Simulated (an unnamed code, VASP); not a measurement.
# GaP: VASP beside the unnamed code

Aim: how closely do two programs agree when they are given the same cell, functional and k mesh? The cell is taken from a series of runs on this material, whose earlier steps may have relaxed, scaled, displaced or heated it; both programs get it as it stands.

Method: plane waves, with VASP 6.6.1 beside it; r2SCAN, spin-orbit coupling, in the unnamed code.

## 1. Set-up

It takes space group F-43m (No. 216, cubic). The conventional cell has a = 5.451 Å, b = 5.451 Å, c = 5.451 Å, α = 90.00°, β = 90.00°, γ = 90.00°. Ga has 4 P at 2.36 Å nearest. Nearest to P lie 4 Ga at 2.36 Å. Farther neighbours are not listed.

## 2. The unnamed code: single point, r2SCAN, spin-orbit coupling, pair 1

The unnamed code runs on its PAW fully relativistic soft_1 files.

A single point takes one fixed geometry, so differences don't come from the geometry; what else differs is listed under the comparison.

Contents of input.yaml:

```yaml
crystal:
  lattice:
    - [0.0, 2.7257486371, 2.7257486371]
    - [2.7257486371, 0.0, 2.7257486371]
    - [2.7257486371, 2.7257486371, 0.0]
  atoms:
    - { symbol: Ga, position: [0.0, 0.0, 0.0] }
    - { symbol: P, position: [0.75, 0.75, 0.75] }
kpoints:
  mp_grid: { grid: [8, 8, 8] }
hamiltonian:
  xc: r2scan
  pseudopotentials: { kind: paw_fr, paw: { folder: soft_1 } }
scf:
  occupations: { method: gaussian, width: 0.02 }
output:
  forces: true
  stress: true
  eigenvalues: true
magnetization:
  noncollinear: true
  spin_orbit: true
```

The run is started by

```sh
> dft run input.yaml --threads 4 --pin off --max-ram 9216MiB --backend cpu --events-out ev --progress --plain --runs-dir out
```

Numbers of over 12 decimals in the logs are rounded to 6 here.

The log of the run:

```text
Engine: dft, x86_64-unknown-linux-gnu
Pseudopotentials: kind: paw_fr
Pseudopotential: Ga, paw, valence charge 13, recommended cutoff 500 eV (meta_gga), soft_1/Ga.paw
Pseudopotential: P, paw, valence charge 5, recommended cutoff 500 eV (meta_gga), soft_1/P.paw
Functional definition: r2SCAN
  parameter k0 = 0.174
  parameter k1 = 0.065
  parameter a1 = 4.9479
  exchange = r2scan_x(k0 = k0, k1 = k1, a1 = a1)
  correlation = r2scan_c
non-collinear run that drives no moment, with spin-orbit: no starting moment large enough to seed its density (crystal.atoms[].spin), no starting occupations that ask for one, no magnetisation constraint and no magnetic field, so the semilocal B_xc is pinned to zero
Crystal: 2 atoms, lattice volume = 40.503 Å³
Basis set: ecut = 500 eV, 965 PW (Γ), exchange–correlation on 120×120×120 points (64 copies of the dense FFT grid, shifted against one another)
Bands: 26, of which v1, the nominal top of the filled ones, is band 18 counted from 1 (17 counted from 0)
Symmetry: 24 space group operations + 24 with time reversal
Magnetic group: BNS 216.75 (UNI 1577), of the structure as read, at distance tolerance 3.4e-5 Å
k-points: 29 of 512 (time reversal used)
Projection manifold: j_resolved (fully-relativistic pseudo-atomic orbitals)
Non-local potential: Ga, projectors of the file, resolved by j, l = 0: 2, l = 1: 4, l = 2: 6, l = 3: 2
Non-local potential: P, projectors of the file, resolved by j, l = 0: 2, l = 1: 4, l = 2: 2
PAW form: soft (Blöchl's): semilocal exchange-correlation on the pseudo side does not see the compensation charge
PAW frozen core: Ga, regenerated for the run's functional (the file was generated under x = pbe(κ = 0.804, μ = 0.219515), c = pbe(β = 0.066725))
PAW frozen core: P, regenerated for the run's functional (the file was generated under x = pbe(κ = 0.804, μ = 0.219515), c = pbe(β = 0.066725))
PAW one-centre angular grid: Ga, 590 points (default); XC on 224 Gauss nodes
PAW one-centre angular grid: P, 302 points (default); XC on 160 Gauss nodes
Initial density: superposition of atomic densities (chi_scale 0.1, normalization cell, long waves kept (reshape's long-wave potential 0.00 eV rms))
Initial wavefunctions: pseudopotential atomic-orbital guess
Functional: x = r2scan, c = r2scan; τ floored in thin density (d = 2e-4 eV/Å³)
SCF iter   1: F=—  HF=-4547.771417 eV  |F-HF|=—  |Δ(HF+E_count)|=         —  Δρ=4.97e-2  dr2=6.67e-1  dr2_τ=4.26e-3  dr2_m=0.00e0 (ungated)  ethr=3.10e-3  |M|=0.00e0 ∫|m|=0.00e0 μB  |m|>n=0.0e0 m-floor=0.0e0 τ_xc=0.0e0  β_m=0.30  ⟨swp⟩=7.7  Hψ=4492  notcnv=0
preconditioner: auto → none  [insulator: Δε(μ)=2.111 eV  Ē_g=16.237 eV  σ=0.020 eV  W_gap=1.00  n_scr=14 (ndim 8)  ℏωp=24.8 eV  f_vac=0.000  D(μ)=0.00/eV (n_scr^D=0)  ε∞_Penn≈3.3]
SCF iter   2: F=—  HF=-4547.750899 eV  |F-HF|=—  |Δ(HF+E_count)|=   2.05e-2  Δρ=3.38e-2  dr2=2.55e-1  dr2_τ=4.15e-4  dr2_m=0.00e0 (ungated)  ethr=3.10e-3  |M|=0.00e0 ∫|m|=0.00e0 μB  |m|>n=0.0e0 m-floor=0.0e0 τ_xc=0.0e0  β_m=0.54  ⟨swp⟩=2.0  Hψ=1128  notcnv=0  defer=90
SCF iter   3: F=—  HF=-4547.774919 eV  |F-HF|=—  |Δ(HF+E_count)|=   2.40e-2  Δρ=5.53e-3  dr2=7.78e-3  dr2_τ=1.26e-4  dr2_m=0.00e0 (ungated)  ethr=1.42e-3  |M|=0.00e0 ∫|m|=0.00e0 μB  |m|>n=0.0e0 m-floor=0.0e0 τ_xc=0.0e0  β_m=0.56  ⟨swp⟩=3.0  Hψ=1030  notcnv=0  defer=90
SCF iter   4: F=—  HF=-4547.775209 eV  |F-HF|=—  |Δ(HF+E_count)|=   2.90e-4  Δρ=1.21e-3  dr2=2.99e-4  dr2_τ=1.23e-6  dr2_m=0.00e0 (ungated)  ethr=4.32e-5  |M|=0.00e0 ∫|m|=0.00e0 μB  |m|>n=0.0e0 m-floor=0.0e0 τ_xc=0.0e0  β_m=0.50  ⟨swp⟩=2.4  Hψ=1357  notcnv=0  defer=90
SCF iter   5: F=—  HF=-4547.775057 eV  |F-HF|=—  |Δ(HF+E_count)|=   1.52e-4  Δρ=3.15e-4  dr2=2.08e-5  dr2_τ=1.22e-7  dr2_m=0.00e0 (ungated)  ethr=1.66e-6  |M|=0.00e0 ∫|m|=0.00e0 μB  |m|>n=0.0e0 m-floor=0.0e0 τ_xc=0.0e0  β_m=0.66  ⟨swp⟩=2.0  Hψ=1294  notcnv=0  defer=90
SCF iter   6: F=—  HF=-4547.775067 eV  |F-HF|=—  |Δ(HF+E_count)|=   1.06e-5  Δρ=4.94e-5  dr2=6.42e-7  dr2_τ=2.15e-9  dr2_m=0.00e0 (ungated)  ethr=1.16e-7  |M|=0.00e0 ∫|m|=0.00e0 μB  |m|>n=0.0e0 m-floor=0.0e0 τ_xc=0.0e0  β_m=0.74  ⟨swp⟩=3.0  Hψ=1276  notcnv=0  defer=90
SCF iter   7: F=-4547.775068 eV  HF=-4547.775068 eV  |F-HF|=2.46e-9  |Δ(HF+E_count)|=   4.34e-7  Δρ=6.34e-6  dr2=1.17e-8  dr2_τ=4.03e-11  dr2_m=0.00e0 (ungated)  ethr=5.56e-10  |M|=0.00e0 ∫|m|=0.00e0 μB  |m|>n=0.0e0 m-floor=0.0e0 τ_xc=0.0e0  ⟨swp⟩=10.9  Hψ=4009  notcnv=0
SCF 1 converged in 7 iterations: F = -4547.775068 eV  dr2 = 1.17e-8
  greatest PAW one-centre occupation: 0.993 electrons in one spin orbital (limit 2), on the Ga atom at site 0 (counted from 0), in its partial waves of l = 2
SCF converged after 7 iterations
Magnetization: |M| = 0.0000 μB,  M = (+0.0000, +0.0000, +0.0000) μB
Absolute magnetization: 0.0000 μB (∫|m|)
  site 0: m = (+0.0000, +0.0000, +0.0000) μB, |m| = 0.0000 μB  (R = 0.97 Å)
  site 1: m = (+0.0000, +0.0000, +0.0000) μB, |m| = 0.0000 μB  (R = 0.97 Å)
Free energy (F): -4547.775068 eV
Harris-Foulkes:  -4547.775068 eV  (|F-HF|=2.46e-9)
Internal energy: -4547.775068 eV  (E = F + TS)
E sigma→0 (E₀):  -4547.775068 eV
Fermi energy:    7.838434 eV
--- Per-component energies (eV) ---
  E_band       = -67.857233
  E_kinetic    = 180.062636
  E_local      = -1678.127483  (includes V_loc(G=0)·N_el)
  E_nonlocal   = -58.781764
  E_hartree    = 1018.563114
  E_xc         = -125.712005
  E_vxc        = -123.108785  (∫ρ·V_xc dr)
  E_paw        = -2570.645473  (= ΣΔE_a)
  E_vpaw       = -430.923269  (= ΣTr[D̂ρ^β])
  E_aug_tail   = 0.000030  (compensation charges beyond the density's cutoff)
  E_vtau       = 5.893643  (kinetic-family band-sum trace: ∫τ·v_τ [+ j·A + Jᵃ·Aᵃ] dr)
  E_ewald      = -1312.404814
  E_core_change = -0.729310  (= ΣΔE_core)
  E_smearing   = -0.000000  (= −TS)
  E_closure    = -0.000000  (closes the sum)
  Σ components = -4547.775068   (vs F -4547.775068, Δ=0.00e0)
--- Forces (eV/Å), atoms counted from 1 ---
  atom   1  Ga     0.00000000    -0.00000000     0.00000000
  atom   2  P      0.00000000    -0.00000000    -0.00000000
  max |Σ_I F_I| component: 2.96e-16 eV/Å
--- Stress (GPa, compression-positive) ---
       -0.000089      -0.000000      -0.000000
       -0.000000      -0.000089       0.000000
       -0.000000       0.000000      -0.000089
  P = ⅓ Tr σ = -0.0001 GPa (-0.001 kbar)
--- Band table (eV; the first three rows and the last of 29) ---
  k-point 0: bands = [... 14 lower, 6.9034, 6.9034, 6.9034, 6.9034, 9.2394, 9.2394, 10.9404, 10.9404, ... 4 higher]
  k-point 1: bands = [... 14 lower, 6.6090, 6.6090, 6.6643, 6.6681, 9.7679, 9.7679, 11.3561, 11.3561, ... 4 higher]
  k-point 2: bands = [... 14 lower, 6.1534, 6.1534, 6.2138, 6.2184, 9.4215, 9.4215, 11.8997, 11.8997, ... 4 higher]
  k-point 28: bands = [... 14 lower, 3.1578, 3.1751, 3.3135, 3.3621, 11.9078, 11.9112, 12.1583, 12.1849, ... 4 higher]
```

Run time: 8.3 s. Hardware: 4 threads of Intel Xeon at 2.50GHz (Skylake/Cascade Lake), shared host; peak memory 0.64 GiB.

The column dr2 measures how far the density is from self-consistency, as an energy; F and HF (Harris–Foulkes) agree once it is small.

The run ends at a pressure of 0.00 GPa.

## 3. VASP: single point, r2SCAN, spin-orbit coupling, pair 1

The same cell, functional, mesh and smearing now go to VASP, with its own data sets.

Lines of VASP's logs that name or quote its potential files are left out.

Contents of INCAR:

```
SYSTEM = GaP
PREC = Accurate
ENCUT = 550
EDIFF = 1E-06
NELM = 200
ISMEAR = 0
SIGMA = 0.02
LREAL = .FALSE.
ALGO = Normal
METAGGA = R2SCAN
LASPH = .TRUE.
LNONCOLLINEAR = .TRUE.
MAGMOM = 0 0 0 0 0 0
NBANDS = 30
GGA_COMPAT = .FALSE.
LSORBIT = .TRUE.
LORBIT = 11
LWAVE = .FALSE.
LCHARG = .FALSE.
ISIF = 2
EFERMI = MIDGAP
LMIXTAU = .TRUE.
KPAR = 2
```

Contents of POSCAR:

```
GaP
1.0
    0.0000000000      2.7257486371      2.7257486371
    2.7257486371      0.0000000000      2.7257486371
    2.7257486371      2.7257486371      0.0000000000
Ga P
1 1
Direct
    0.0000000000      0.0000000000      0.0000000000
    0.7500000000      0.7500000000      0.7500000000
```

Contents of KPOINTS:

```
Automatic mesh
0
Gamma
8 8 8
0 0 0
```

PAW data sets: Ga_d and P (PBE family, release 64).

The run is started by

```sh
> mpirun -np 2 vasp_ncl
```

The log of the run:

```text
[banner, memory and clock lines left out]
running    2 mpi-ranks, on    1 nodes
 distrk:  each k-point on    1 cores,    2 groups
 distr:  one band on    1 cores,    1 groups

 POSCAR found type information on POSCAR GaP
 POSCAR found :  2 types and       2 ions
|                                                                             |
|               ----> ADVICE to this user running VASP <----                  |
|                                                                             |
|     You enforced a specific xc type in the INCAR file but a different       |
|     [... a line on the potential file left out ...]
|     I HOPE YOU KNOW WHAT YOU ARE DOING!                                     |
|                                                                             |

 LDA part: xc-table for (None), standard interpolation
 POSCAR, INCAR and KPOINTS ok, starting setup
 FFT: planning ... GRIDC
 FFT: planning ... GRID_SOFT
 FFT: planning ... GRID
 WAVECAR not read
 entering main loop
       N       E                     dE             d eps       ncg     rms          rms(c)
DAV:   1     0.122622709443E+03    0.12262E+03   -0.88215E+03  2944   0.188E+03
DAV:   2    -0.553528803990E+01   -0.12816E+03   -0.12074E+03  2672   0.477E+02
DAV:   3    -0.231109726589E+02   -0.17576E+02   -0.17332E+02  3042   0.122E+02
DAV:   4    -0.237331652372E+02   -0.62219E+00   -0.62091E+00  3042   0.245E+01
DAV:   5    -0.237467752902E+02   -0.13610E-01   -0.13607E-01  3256   0.344E+00    0.486E+00
DAV:   6    -0.214340315829E+02    0.23127E+01   -0.59859E-01  3618   0.166E+01    0.319E+00
DAV:   7    -0.214896937656E+02   -0.55662E-01   -0.36533E-01  3220   0.680E+00    0.134E+00
DAV:   8    -0.214423898628E+02    0.47304E-01   -0.13652E-01  2688   0.479E+00    0.998E-01
DAV:   9    -0.213343271069E+02    0.10806E+00   -0.20336E-01  2592   0.463E+00    0.334E-01
DAV:  10    -0.214521394204E+02   -0.11781E+00   -0.18557E-01  2592   0.431E+00    0.130E-01
DAV:  11    -0.214687650024E+02   -0.16626E-01   -0.14061E-02  2904   0.106E+00    0.694E-02
DAV:  12    -0.214675600603E+02    0.12049E-02   -0.63676E-04  2898   0.259E-01    0.458E-02
DAV:  13    -0.214689177612E+02   -0.13577E-02   -0.64990E-04  2782   0.288E-01    0.232E-02
DAV:  14    -0.214690110556E+02   -0.93294E-04   -0.10537E-04  3240   0.985E-02    0.308E-02
DAV:  15    -0.214690112400E+02   -0.18433E-06   -0.38490E-06  3228   0.182E-02
   1 F= -.21469011E+02 E0= -.21469011E+02  d E =0.000000E+00  mag=    -0.0000     0.0000    -0.0000
```

OUTCAR, selected parts (step 3):

```text
ion  position               nearest neighbor table
   1  0.000  0.000  0.000-   2 2.36   2 2.36   2 2.36   2 2.36
   2  0.750  0.750  0.750-   1 2.36   1 2.36   1 2.36   1 2.36

  LATTYP: Found a face centered cubic cell.
 ALAT       =     5.4514972742

 Subroutine GETGRP returns: Found 24 space group operations
 (whereof 24 operations were pure point group operations)

The static configuration has the point symmetry T_d .

 Found     43 irreducible k-points:

   k-points           NKPTS =     43   k-points in BZ     NKDIM =     43   number of bands    NBANDS=     30

   dimension x,y,z NGX =    30 NGY =   30 NGZ =   30
   dimension x,y,z NGXF=    60 NGYF=   60 NGZF=   60

   ENCUT  =  550.0 eV  40.42 Ry    6.36 a.u.   7.37  7.37  7.37*2*pi/ulx,y,z

   NELECT =      18.0000    total number of electrons

 k-points in reciprocal lattice and weights: Automatic mesh
   0.00000000  0.00000000  0.00000000       0.002
   0.12500000  0.00000000  0.00000000       0.008
  -0.12500000  0.00000000  0.00000000       0.008
   0.25000000  0.00000000  0.00000000       0.008
  -0.25000000  0.00000000  0.00000000       0.008
   0.37500000  0.00000000  0.00000000       0.008
  -0.37500000  0.00000000  0.00000000       0.008
   0.50000000  0.00000000  0.00000000       0.008
   0.12500000  0.12500000  0.00000000       0.012
[...]
-0.37500000  0.50000000  0.12500000       0.023
  -0.25000000  0.50000000  0.25000000       0.012

 average (electrostatic) potential at core
       1 -70.1865       2 -86.4691

 E-fermi :   5.4205

 k-point     1 :       0.0000    0.0000    0.0000
  band No.  band energies     occupation
    ...
     14       4.4003      1.00000
     15       4.4818      1.00000
     16       4.4818      1.00000
     17       4.4818      1.00000
     18       4.4818      1.00000
     19       6.7953      0.00000
     20       6.7953      0.00000
     21       8.5349      0.00000
     22       8.5349      0.00000
     23       8.7026      0.00000
    ...

 k-point     2 :       0.1250    0.0000    0.0000
  band No.  band energies     occupation
    ...
     14       2.8297      1.00000
     15       4.1881      1.00000
     16       4.1881      1.00000
     17       4.2436      1.00000
     18       4.2473      1.00000
     19       7.3362      0.00000
     20       7.3362      0.00000
     21       8.9512      0.00000
     22       8.9512      0.00000
     23       9.0665      0.00000
    ...

 k-point     3 :      -0.1250    0.0000    0.0000
  band No.  band energies     occupation
    ...
     14       2.8297      1.00000
     15       4.1881      1.00000
     16       4.1881      1.00000
     17       4.2436      1.00000
     18       4.2473      1.00000
     19       7.3362      0.00000
     20       7.3362      0.00000
     21       8.9512      0.00000
     22       8.9512      0.00000
     23       9.0665      0.00000
    ...

  Total       -0.0588764     -0.0588764     -0.0588764      0.0000000     -0.0000000      0.0000000
  in kB       -2.3289714     -2.3289714     -2.3289714      0.0000000     -0.0000000      0.0000000
  external PRESSURE =      -2.3289714 kB  Pullay stress =       0.0000000 kB

  energy-cutoff  :      550.00
  volume of cell :       40.50
      direct lattice vectors                 reciprocal lattice vectors
     0.000000000  2.725748637  2.725748637    -0.183435843  0.183435843  0.183435843
     2.725748637  0.000000000  2.725748637     0.183435843 -0.183435843  0.183435843
     2.725748637  2.725748637  0.000000000     0.183435843  0.183435843 -0.183435843

 POSITION                                       TOTAL-FORCE (eV/Angst)
 -----------------------------------------------------------------------------------
      0.00000      0.00000      0.00000         0.000000      0.000000      0.000000
      4.08862      4.08862      4.08862        -0.000000     -0.000000     -0.000000
 -----------------------------------------------------------------------------------
    total drift:                                0.000002      0.000002      0.000002

  FREE ENERGIE OF THE ION-ELECTRON SYSTEM (eV)
  ---------------------------------------------------
  free  energy   TOTEN  =       -21.4690112400 eV

  energy  without entropy=      -21.4690112400  energy(sigma->0) =      -21.46901124

 Spin-Orbit-Coupling matrix elements
 Ion:    1  E_soc:     -0.0112300
 Ion:    2  E_soc:     -0.0008335

 total charge
# of ion       s       p       d       tot
------------------------------------------
    1        0.831   0.847  10.018  11.695
    2        1.009   1.541   0.000   2.550
--------------------------------------------------
tot          1.839   2.388  10.018  14.245

 magnetization (x)
# of ion       s       p       d       tot
------------------------------------------
    1        0.000   0.000  -0.000  -0.000
    2        0.000  -0.000   0.000  -0.000
--------------------------------------------------
tot          0.000  -0.000  -0.000  -0.000

 magnetization (y)
# of ion       s       p       d       tot
------------------------------------------
    1        0.000   0.000   0.000   0.000
    2        0.000   0.000   0.000   0.000
--------------------------------------------------
tot          0.000   0.000   0.000   0.000

 magnetization (z)
# of ion       s       p       d       tot
------------------------------------------
    1        0.000  -0.000   0.000  -0.000
    2       -0.000  -0.000   0.000  -0.000
--------------------------------------------------
tot          0.000  -0.000   0.000  -0.000

[... 3 further parts left out ...]
```

The run ends at a pressure of -0.23 GPa.

## 4. Side by side

Known differences besides the potentials themselves: spin-orbit coupling enters by fully relativistic files in the unnamed code and inside the spheres in VASP; VASP keeps PBE cores, the unnamed code makes them for the functional; the cutoff is 500 eV in the unnamed code and 550 eV in VASP. Total energies have different zeros and are not compared.

Both answers:

| quantity | unnamed code | VASP | difference |
| --- | --- | --- | --- |
| pressure (GPa) | 0.00 | -0.23 | +0.23 |
| gap on the k mesh (eV) | 1.870 | 1.877 | -0.007 |

A gap on the mesh is an upper bound, since the band edges may lie between its points.

[end of part 1 of 3]

[Lines on the potential files, build, host, timing and source positions are cut from VASP's logs without a mark.]

[Logs are printed without paths, hosts, clocks, repeated set-up lines and the standing remarks that a program may print on its own settings, such as how far it seeks lower states.]

[Hosts, paths, dates, database ids (printed as entryN), source tags and the programs' standing remarks are cut or masked in the printed files.]

[VASP runs that did not converge can be left out without a line of their own.]
